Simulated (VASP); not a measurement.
# Fe2B (P4/mmm) in VASP: further runs

Runs on Fe2B. Level: PBEsol. Tasks: single point.

Everything below comes from runs of VASP 6.6.1. Logs are shortened: lines on timing, memory, paths and dates and some standing lists are left out, and cuts for length are marked.

### 1 The cell of the first run

Symmetry: P4/mmm, No. 123, tetragonal system. The conventional cell has a = 3.456 Å, b = 3.456 Å, c = 2.465 Å, α = 90.00°, β = 90.00°, γ = 90.00°. Fe (site symmetry mmm) has 4 B at 2.12 Å and 6 Fe at 2.44 to 2.46 Å within 2.8 Å. B (site symmetry 4/mmm) has 8 Fe at 2.12 Å and 2 B at 2.46 Å within 2.8 Å.

### 2 Single point, PBEsol, collinear spin

INCAR

```
SYSTEM = Fe2B
PREC     = Accurate       ! precision mode
ENCUT    = 520            ! plane-wave cutoff, eV
EDIFF    = 1E-7           ! SCF threshold, eV
ISMEAR   = 0              ! smearing method
SIGMA    = 0.1            ! smearing width, eV
LREAL    = .FALSE.        ! projectors in reciprocal space
LASPH    = .TRUE.         ! aspherical terms in the spheres
NELM     = 150            ! most SCF steps
ALGO     = Normal         ! electronic algorithm
ISIF     = 2              ! what is computed and relaxed
LWAVE    = .FALSE.        ! write WAVECAR
LCHARG   = .FALSE.        ! write CHGCAR
ISPIN    = 2              ! spin polarisation
MAGMOM   = 2.04 2.04 2.04 2.04 -0.12 -0.12 ! initial moments
LORBIT   = 11             ! projections on sites
LMAXMIX  = 4              ! l up to which the mixer works
GGA      = PS             ! functional
NBANDS   = 32             ! bands
```

KPOINTS

```
Automatic mesh
0
G
  10 10 10
  0 0 0
```

POSCAR

```
Fe2B
1.0
   -2.4440232761      2.4440232761      2.4649522394
    2.4440232761     -2.4440232761      2.4649522394
    2.4440232761      2.4440232761     -2.4649522394
Fe B
4 2
Direct
    0.4999920687      0.4999920687      0.5000000000
    0.5000079313      1.0000079313      0.0000000000
   -0.0000079313     -0.0000079313      0.5000000000
    1.0000079313      0.5000079313      0.0000000000
    0.0000000000      0.0000000000      0.0000000000
    0.5000000000      0.5000000000      0.0000000000
```

Potentials or basis: VASP PAW PBE potentials, release 64 (Fe, B).

On the command line:

```sh
$ cat potpaw_PBE.64/Fe/POTCAR potpaw_PBE.64/B/POTCAR > POTCAR
$ mpirun -np 1 vasp_std > vasp.out
```

OUTCAR:

```text
SYSTEM = Fe2B
   PREC = Accurate
   ENCUT = 520
   EDIFF = 1E-7
   ISMEAR = 0
   LREAL = .FALSE.
   LASPH = .TRUE.
   NELM = 150
   ISIF = 2
   ISPIN = 2
   LORBIT = 11
   GGA = PS

 ion  position               nearest neighbor table
   1  0.500  0.500  0.500-   6 2.12   5 2.12   5 2.12   6 2.12   2 2.44   4 2.44   2 2.44   4 2.44
                             3 2.46   3 2.46
   2  0.500  0.000  0.000-   5 2.12   6 2.12   6 2.12   5 2.12   1 2.44   1 2.44   3 2.44   3 2.44
                             4 2.46   4 2.46
   3  1.000  1.000  0.500-   5 2.12   6 2.12   5 2.12   6 2.12   2 2.44   4 2.44   4 2.44   2 2.44
                             1 2.46   1 2.46
   4  0.000  0.500  0.000-   5 2.12   6 2.12   5 2.12   6 2.12   1 2.44   3 2.44   3 2.44   1 2.44
                             2 2.46   2 2.46
   5  0.000  0.000  0.000-   1 2.12   2 2.12   4 2.12   3 2.12   3 2.12   2 2.12   4 2.12   1 2.12

   6  0.500  0.500  0.000-   2 2.12   3 2.12   4 2.12   1 2.12   2 2.12   1 2.12   4 2.12   3 2.12

  LATTYP: Found a body centered tetragonal cell.
 ALAT       =     4.8880465522
 C/A-ratio  =     1.0085633241

  Lattice vectors:

 A1 = (  -2.4440232761,   2.4440232761,   2.4649522394)
 A2 = (   2.4440232761,  -2.4440232761,   2.4649522394)
 A3 = (   2.4440232761,   2.4440232761,  -2.4649522394)

Analysis of symmetry for initial positions (statically):
=====================================================================
 Subroutine PRICEL returns following result:

  LATTYP: Found a simple tetragonal cell.
 ALAT       =     3.4563708638
 C/A-ratio  =     0.7131619657
[... 12 lines left out ...]
 Subroutine GETGRP returns: Found  8 space group operations
 (whereof  8 operations were pure point group operations)
 out of a pool of 16 trial point group operations.

The static configuration has the point symmetry D_2d.

Analysis of symmetry for dynamics (positions and initial velocities):
=====================================================================
 Subroutine PRICEL returns following result:

  LATTYP: Found a simple tetragonal cell.
 ALAT       =     3.4563708638
 C/A-ratio  =     0.7131619657
[... 12 lines left out ...]
 Subroutine GETGRP returns: Found  8 space group operations
 (whereof  8 operations were pure point group operations)
 out of a pool of 16 trial point group operations.

The dynamic configuration has the point symmetry D_2d.

Analysis of structural, dynamic, and magnetic symmetry:
=====================================================================
 Subroutine PRICEL returns following result:

  LATTYP: Found a simple tetragonal cell.
 ALAT       =     3.4563708638
 C/A-ratio  =     0.7131619657
[... 12 lines left out ...]
 Subroutine GETGRP returns: Found  8 space group operations
 (whereof  8 operations were pure point group operations)
 out of a pool of 16 trial point group operations.

The overall configuration has the point symmetry D_2d.

 Subroutine INISYM returns: Found  8 space group operations
 (whereof  8 operations are pure point group operations),
 and found     2 'primitive' translations

----------------------------------------------------------------------------------------

                                     Primitive cell

  volume of cell :      29.4476

  direct lattice vectors                    reciprocal lattice vectors
     2.444023276 -2.444023276  0.000000000     0.204580703 -0.204580703  0.000000000
     2.444023276  2.444023276  0.000000000     0.204580703  0.204580703  0.000000000
     0.000000000  0.000000000  2.464952239     0.000000000  0.000000000  0.405687374

  length of vectors
     3.456370864  3.456370864  2.464952239     0.289320805  0.289320805  0.405687374

  position of ions in fractional coordinates (direct lattice)
     0.000000000  0.500000000  0.499984137
     0.500000000  0.000000000  0.500015863
     0.000000000  0.000000000  1.000000000

  ion indices of the primitive-cell ions
   primitive index   ion index
                 1           1
                 2           2
                 3           6

----------------------------------------------------------------------------------------

 KPOINTS: Automatic mesh

[... 46 lines left out ...]
  0.300000  0.300000  0.000000      8.000000
  0.400000  0.300000  0.000000     16.000000
 [... further k-points ...]
   k-points           NKPTS =    102   k-points in BZ     NKDIM =    102   number of bands    NBANDS=     32
   number of dos      NEDOS =    301   number of ions     NIONS =      6
   total plane-waves  NPLWV =  32768
   dimension x,y,z NGX =    32 NGY =   32 NGZ =   32
   dimension x,y,z NGXF=    64 NGYF=   64 NGZF=   64
   ions per type =               4   2
   NGX,Y,Z   is equivalent  to a cutoff of  12.53, 12.53, 12.53 a.u.
   NGXF,Y,Z  is equivalent  to a cutoff of  25.06, 25.06, 25.06 a.u.
 SYSTEM =  Fe2B
   PREC   = accura    normal or accurate (medium, high low for compatibility)
   ISTART =      0    job   : 0-new  1-cont  2-samecut
   ICHARG =      2    charge: 1-file 2-atom 10-const
   ISPIN  =      2    spin polarized calculation?
   LNONCOLLINEAR =      F non collinear calculations
   LSORBIT =      F    spin-orbit coupling
   LASPH  =      T    aspherical Exc in radial PAW
   ENCUT  =  520.0 eV  38.22 Ry    6.18 a.u.   7.89  7.89  7.89*2*pi/ulx,y,z
   NELM   =    150;   NELMIN=  2; NELMDL= -5     # of ELM steps
   EDIFF  = 0.1E-06   stopping-criterion for ELM
   LREAL  =      F    real-space projection
   EDIFFG = 0.1E-05   stopping-criterion for IOM
   NSW    =      0    number of steps for IOM
   IBRION =     -1    ionic relax: 0-MD 1-quasi-New 2-CG
   NFREE  =      0    steps in history (QN), initial steepest desc. (CG)
   ISIF   =      2    stress and relaxation
   ISYM   =      2    0-nonsym 1-usesym 2-fastsym
   POTIM  = 0.5000    time-step for ionic-motion
   TEBEG  =    0.0;   TEEND  =   0.0 temperature during run
   PSTRESS=    0.0 pullay stress
   NELECT =      38.0000    total number of electrons
   NUPDOWN=      -1.0000    fix difference up-down
   EMIN   =  10.00;   EMAX   =-10.00  energy-range for DOS
   EFERMI =   0.00;   METHOD = LEGACY
   ISMEAR =     0;   SIGMA  =   0.10  broadening in eV -4-tet -1-fermi 0-gaus
   EFERMI_NEDOS =   21; number of points for ismear=-14 and -15
   IALGO  =     38    algorithm
   IMIX   =      4    mixing-type and parameters
     AMIX     =   0.40;   BMIX     =  1.00
     AMIX_MAG =   1.60;   BMIX_MAG =  1.00
  volume/ion in A,a.u.               =       9.82        66.24
  Fermi-wavevector in a.u.,A,eV,Ry     =   1.414630  2.673264 27.227694  2.001179
  Thomas-Fermi vector in A             =   2.536153
   LORBIT       =     11    0 simple, 1 ext, 2 COOP (PROOUT), +10 PAW based schemes
   GGA     = PS    functional components
   LHFCALC =     F    Hartree Fock is set to
   AEXX    =    0.0000 exact exchange contribution
   IVDW    =     0    specifies the selected vdW correction
   LEPSILON=     F    determine dielectric tensor
   LRPA    =     F    only Hartree local field effects (RPA)
 spin polarized calculation
 Gauss-broadening in eV      SIGMA  =   0.10
  energy-cutoff  :      520.00
  volume of cell :       58.90
 maximum number of plane-waves:      1606
   NGX = 15   NGY = 15   NGZ = 15

 number of electron      37.9999979 magnetization       7.7126278

 Free energy of the ion-electron system (eV)
  ---------------------------------------------------
  ext. energy  EPLUGINS =         0.00000000
  ---------------------------------------------------
  free energy    TOTEN  =       -49.46420392 eV

  energy without entropy =      -49.44051686  energy(sigma->0) =      -49.45236039

 E-fermi :   6.1386     XC(G=0): -12.9568

 val. band max:        6.1381345814   @ k =  -0.2000   0.2000   0.1000
 cond. band min:       6.1406900194   @ k =  -0.1000  -0.2000   0.1000
 fundamental gap:      0.0025554380
 Fermi energy:         6.1385786333

 spin component 1

 k-point     1 :       0.0000    0.0000    0.0000
  band No.  band energies     occupation
      1      -5.5437      1.00000
      2      -1.7270      1.00000
      3       0.8077      1.00000
      4       1.2761      1.00000
      5       2.0388      1.00000
      6       2.1192      1.00000
[... 805 lines left out ...]
     30      12.7958      0.00000
     31      15.6877      0.00000

 [... further k-points ...]

 spin component 2

 k-point     1 :       0.0000    0.0000    0.0000
  band No.  band energies     occupation
      1      -5.4006      1.00000
      2      -1.1516      1.00000
      3       2.0151      1.00000
      4       2.3264      1.00000
      5       2.9462      1.00000
      6       3.3453      1.00000
[... 805 lines left out ...]
     30      13.5165      0.00000
     31      16.1413      0.00000

 [... further k-points ...]

 [bands above 31 left out]

------------------------ aborting loop because EDIFF is reached ----------------------------------------

  FORCE on cell =-STRESS in cart. coord.  units (eV):
  Direction    XX          YY          ZZ          XY          YZ          ZX
  --------------------------------------------------------------------------------------
  -------------------------------------------------------------------------------------
  Total       -0.5645197     -0.5645197     -0.6179231      0.0000000      0.0000000      0.0000000
  in kB      -15.3571459    -15.3571459    -16.8099273      0.0000000      0.0000000      0.0000000
  external PRESSURE =     -15.8414064 kB  Pullay stress =       0.0000000 kB

 VOLUME and BASIS-vectors are now :
 -----------------------------------------------------------------------------
  energy-cutoff  :      520.00
  volume of cell :       58.90
      direct lattice vectors                 reciprocal lattice vectors
    -2.444023276  2.444023276  2.464952239     0.000000000  0.204580703  0.202843687
     2.444023276 -2.444023276  2.464952239     0.204580703  0.000000000  0.202843687
     2.444023276  2.444023276 -2.464952239     0.204580703  0.204580703  0.000000000

 POSITION                                       TOTAL-FORCE (eV/Angst)
 -----------------------------------------------------------------------------------
      1.22201      1.22201      1.23244         0.000000      0.000000      0.000092
     -1.22201      1.22201      1.23252        -0.000000     -0.000000     -0.000092
      1.22201      1.22201      3.69739        -0.000000     -0.000000      0.000092
      1.22201     -1.22201      1.23252         0.000000      0.000000     -0.000092
      0.00000      0.00000      0.00000         0.000000      0.000000      0.000000
      0.00000      0.00000      2.46495         0.000000      0.000000     -0.000000
 -----------------------------------------------------------------------------------
    total drift:                               -0.000000     -0.000000     -0.000000

  FREE ENERGIE OF THE ION-ELECTRON SYSTEM (eV)
  ---------------------------------------------------
  free  energy   TOTEN  =       -49.4642039233 eV

  energy  without entropy=      -49.4405168630  energy(sigma->0) =      -49.45236039

 total charge

# of ion       s       p       d       tot
------------------------------------------
    1        0.492   0.630   6.360   7.481
    2        0.492   0.630   6.360   7.481
    3        0.492   0.630   6.360   7.481
    4        0.492   0.630   6.360   7.481
    5        0.709   1.162   0.000   1.871
    6        0.709   1.162   0.000   1.871
--------------------------------------------------
tot          3.386   4.843  25.438  33.668

 magnetization (x)

# of ion       s       p       d       tot
------------------------------------------
    1        0.012   0.015   1.935   1.962
    2        0.012   0.015   1.935   1.962
    3        0.012   0.015   1.935   1.962
    4        0.012   0.015   1.935   1.962
    5       -0.021  -0.096   0.000  -0.117
    6       -0.021  -0.096   0.000  -0.117
--------------------------------------------------
tot          0.006  -0.132   7.742   7.615
```

Run time: 3.5 min. Hardware: 1 thread of AMD EPYC 9R45 (Zen 5), shared host; peak memory 0.36 GiB.

Results:

- Free energy: -49.4642 eV
- Pressure: -1.6 GPa
- Net moment: 7.71 μB per cell
- Site moments: Fe +1.96; B -0.12 μB
- Valence electrons inside the program's atomic spheres: Fe 7.48; B 1.87

Levels at points of the mesh, in eV from the Fermi level:
Spin up:
```tsv
k point	band 21	band 22	band 23	band 24	band 25	band 26
(0.00, 0.00, 0.00)	-0.95	-0.95	-0.90	0.26	0.26	0.29
(0.50, 0.00, 0.00)	-1.28	-1.28	0.58	0.58	1.99	1.99
(0.50, 0.50, 0.00)	-1.36	-1.19	0.38	0.86	1.26	2.17
(0.50, 0.50, 0.50)	-0.79	0.32	0.35	1.55	1.70	1.70
```
Spin down:
| k point | band 11 | band 12 | band 13 | band 14 | band 15 | band 16 | band 17 | band 18 | band 19 | band 20 |
| --- | --- | --- | --- | --- | --- | --- | --- | --- | --- | --- |
| (0.00, 0.00, 0.00) | -1.23 | -1.23 | -0.98 | -0.98 | -0.11 | 0.13 | 0.13 | 0.32 | 0.32 | 0.81 |
| (0.50, 0.00, 0.00) | -1.69 | -1.69 | -0.64 | -0.64 | -0.02 | -0.02 | 0.19 | 0.19 | 0.70 | 0.70 |
| (0.50, 0.50, 0.00) | -1.06 | -0.84 | -0.81 | -0.71 | -0.57 | -0.46 | 0.00 | 0.36 | 0.41 | 0.67 |
| (0.50, 0.50, 0.50) | -2.14 | -1.52 | -1.31 | -0.16 | -0.16 | 0.07 | 0.07 | 0.44 | 1.20 | 1.53 |

Caveat: the PAW data sets were made with another functional, which shifts forces and pressure a little.

### 3 Single point, PBEsol, collinear spin (10.31 Å³/atom)

This run uses another cell than the first one, of 10.31 Å³/atom.

INCAR

```
PREC = Accurate ; ENCUT = 520
EDIFF = 1E-7 ; ISMEAR = 0
SIGMA = 0.1 ; LREAL = F
LASPH = T ; NELM = 150
ALGO = Normal ; ISIF = 2
LWAVE = F ; LCHARG = F
ISPIN = 2 ; MAGMOM = 2.04 2.04 2.04 2.04 -0.12 -0.12
LORBIT = 11 ; LMAXMIX = 4
GGA = PS ; NBANDS = 32
```

KPOINTS

```
Automatic mesh
0
Gamma
  10 10 10
```

POSCAR

```
Fe2B
1.0
   -2.4835552739      2.4835552739      2.5077088922
    2.4835552739     -2.4835552739      2.5077088922
    2.4835552739      2.4835552739     -2.5077088922
Fe B
4 2
Direct
    0.4999916662      0.4999916662      0.5000000000
    0.5000083338      1.0000083338      0.0000000000
   -0.0000083338     -0.0000083338      0.5000000000
    1.0000083338      0.5000083338      0.0000000000
    0.0000000000      0.0000000000      0.0000000000
    0.5000000000      0.5000000000      0.0000000000
```

Potentials or basis: VASP PAW PBE potentials, release 64 (Fe, B).

On the command line:

```sh
$ cat potpaw_PBE.64/Fe/POTCAR potpaw_PBE.64/B/POTCAR > POTCAR
$ mpirun -np 1 vasp_std > vasp.out
```

It took 11 min on 1 thread of Intel Xeon 8259CL, shared host; peak memory 0.4 GiB.

Results (log left out):

| Property | Result |
| --- | --- |
| Free energy | -49.3425 eV |
| Pressure | -11.0 GPa |
| Net moment | 8.08 μB per cell |
| Site moments | Fe +2.06; B -0.13 μB |
| Valence electrons inside the program's atomic spheres | Fe 7.37; B 1.82 |

Stress tensor (GPa, compression positive):
```
-10.98   0.00   0.00
  0.00 -10.98   0.00
  0.00   0.00 -11.10
```

Levels at points of the mesh, in eV from the Fermi level:
Spin up:
| k point | band 19 | band 20 | band 21 | band 22 | band 23 | band 24 | band 25 | band 26 | band 27 | band 28 |
| --- | --- | --- | --- | --- | --- | --- | --- | --- | --- | --- |
| (0.00, 0.00, 0.00) | -1.09 | -1.09 | -1.04 | -1.04 | -1.04 | 0.05 | 0.05 | 0.09 | 4.00 | 4.05 |
| (0.50, 0.00, 0.00) | -1.57 | -1.57 | -1.39 | -1.39 | 0.43 | 0.43 | 1.73 | 1.73 | 3.86 | 3.86 |
| (0.50, 0.50, 0.00) | -1.63 | -1.57 | -1.47 | -1.30 | 0.24 | 0.63 | 1.01 | 1.99 | 3.43 | 6.53 |
| (0.50, 0.50, 0.50) | -1.00 | -0.97 | -0.94 | 0.11 | 0.14 | 1.28 | 1.43 | 1.43 | 6.70 | 6.70 |
Spin down:
```csv
k point,band 11,band 12,band 13,band 14,band 15,band 16,band 17,band 18,band 19,band 20
"(0.00, 0.00, 0.00)",-1.24,-1.24,-1.00,-1.00,-0.06,0.16,0.16,0.35,0.35,0.83
"(0.50, 0.00, 0.00)",-1.56,-1.56,-0.57,-0.57,0.03,0.03,0.20,0.20,0.71,0.71
"(0.50, 0.50, 0.00)",-0.94,-0.79,-0.69,-0.64,-0.51,-0.42,0.04,0.38,0.41,0.66
"(0.50, 0.50, 0.50)",-1.97,-1.42,-1.24,-0.09,-0.09,0.13,0.13,0.47,1.15,1.48
```

Caveat: the cell stands under tension; the PAW data sets were made with another functional, which shifts forces and pressure a little.
